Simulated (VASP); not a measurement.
Method: PBEsol GGA, VASP's PBE PAW potentials (set 64) (plane waves; VASP). For the first row: Run with 520 eV cut-off, 8×8×8 Γ-centred mesh, Gaussian smearing of 0.050 eV, potentials Li_sv Br.

| system | energy (eV/atom) |
|---|---|
| LiBr (rock salt) | -3.4684 |
| Li atom | -0.2889 |
| Br atom | -0.2066 |

Atoms are spin-polarised in a large box without symmetry, with the spin fixed by Hund's rule. The Br atom ended with its two minority-spin p electrons spread evenly over the three p orbitals, a spherical state that can lie above the functional's lowest one and so make the cohesive energy too large. No zero-point energy is added.

Question: What is the cohesive energy per atom of LiBr?

Answer: The references average (1×(-0.2889) + 1×(-0.2066))/2 = -0.2477 eV, so the cohesive energy is -0.2477 − (-3.4684) = 3.221 eV/atom. Measured: 3.265 eV/atom at 0 K (as given by Klaus Doll et al., Physical review. B, Condensed matter (1998), arXiv:cond-mat/9801031; zero-point energy (Debye) added).
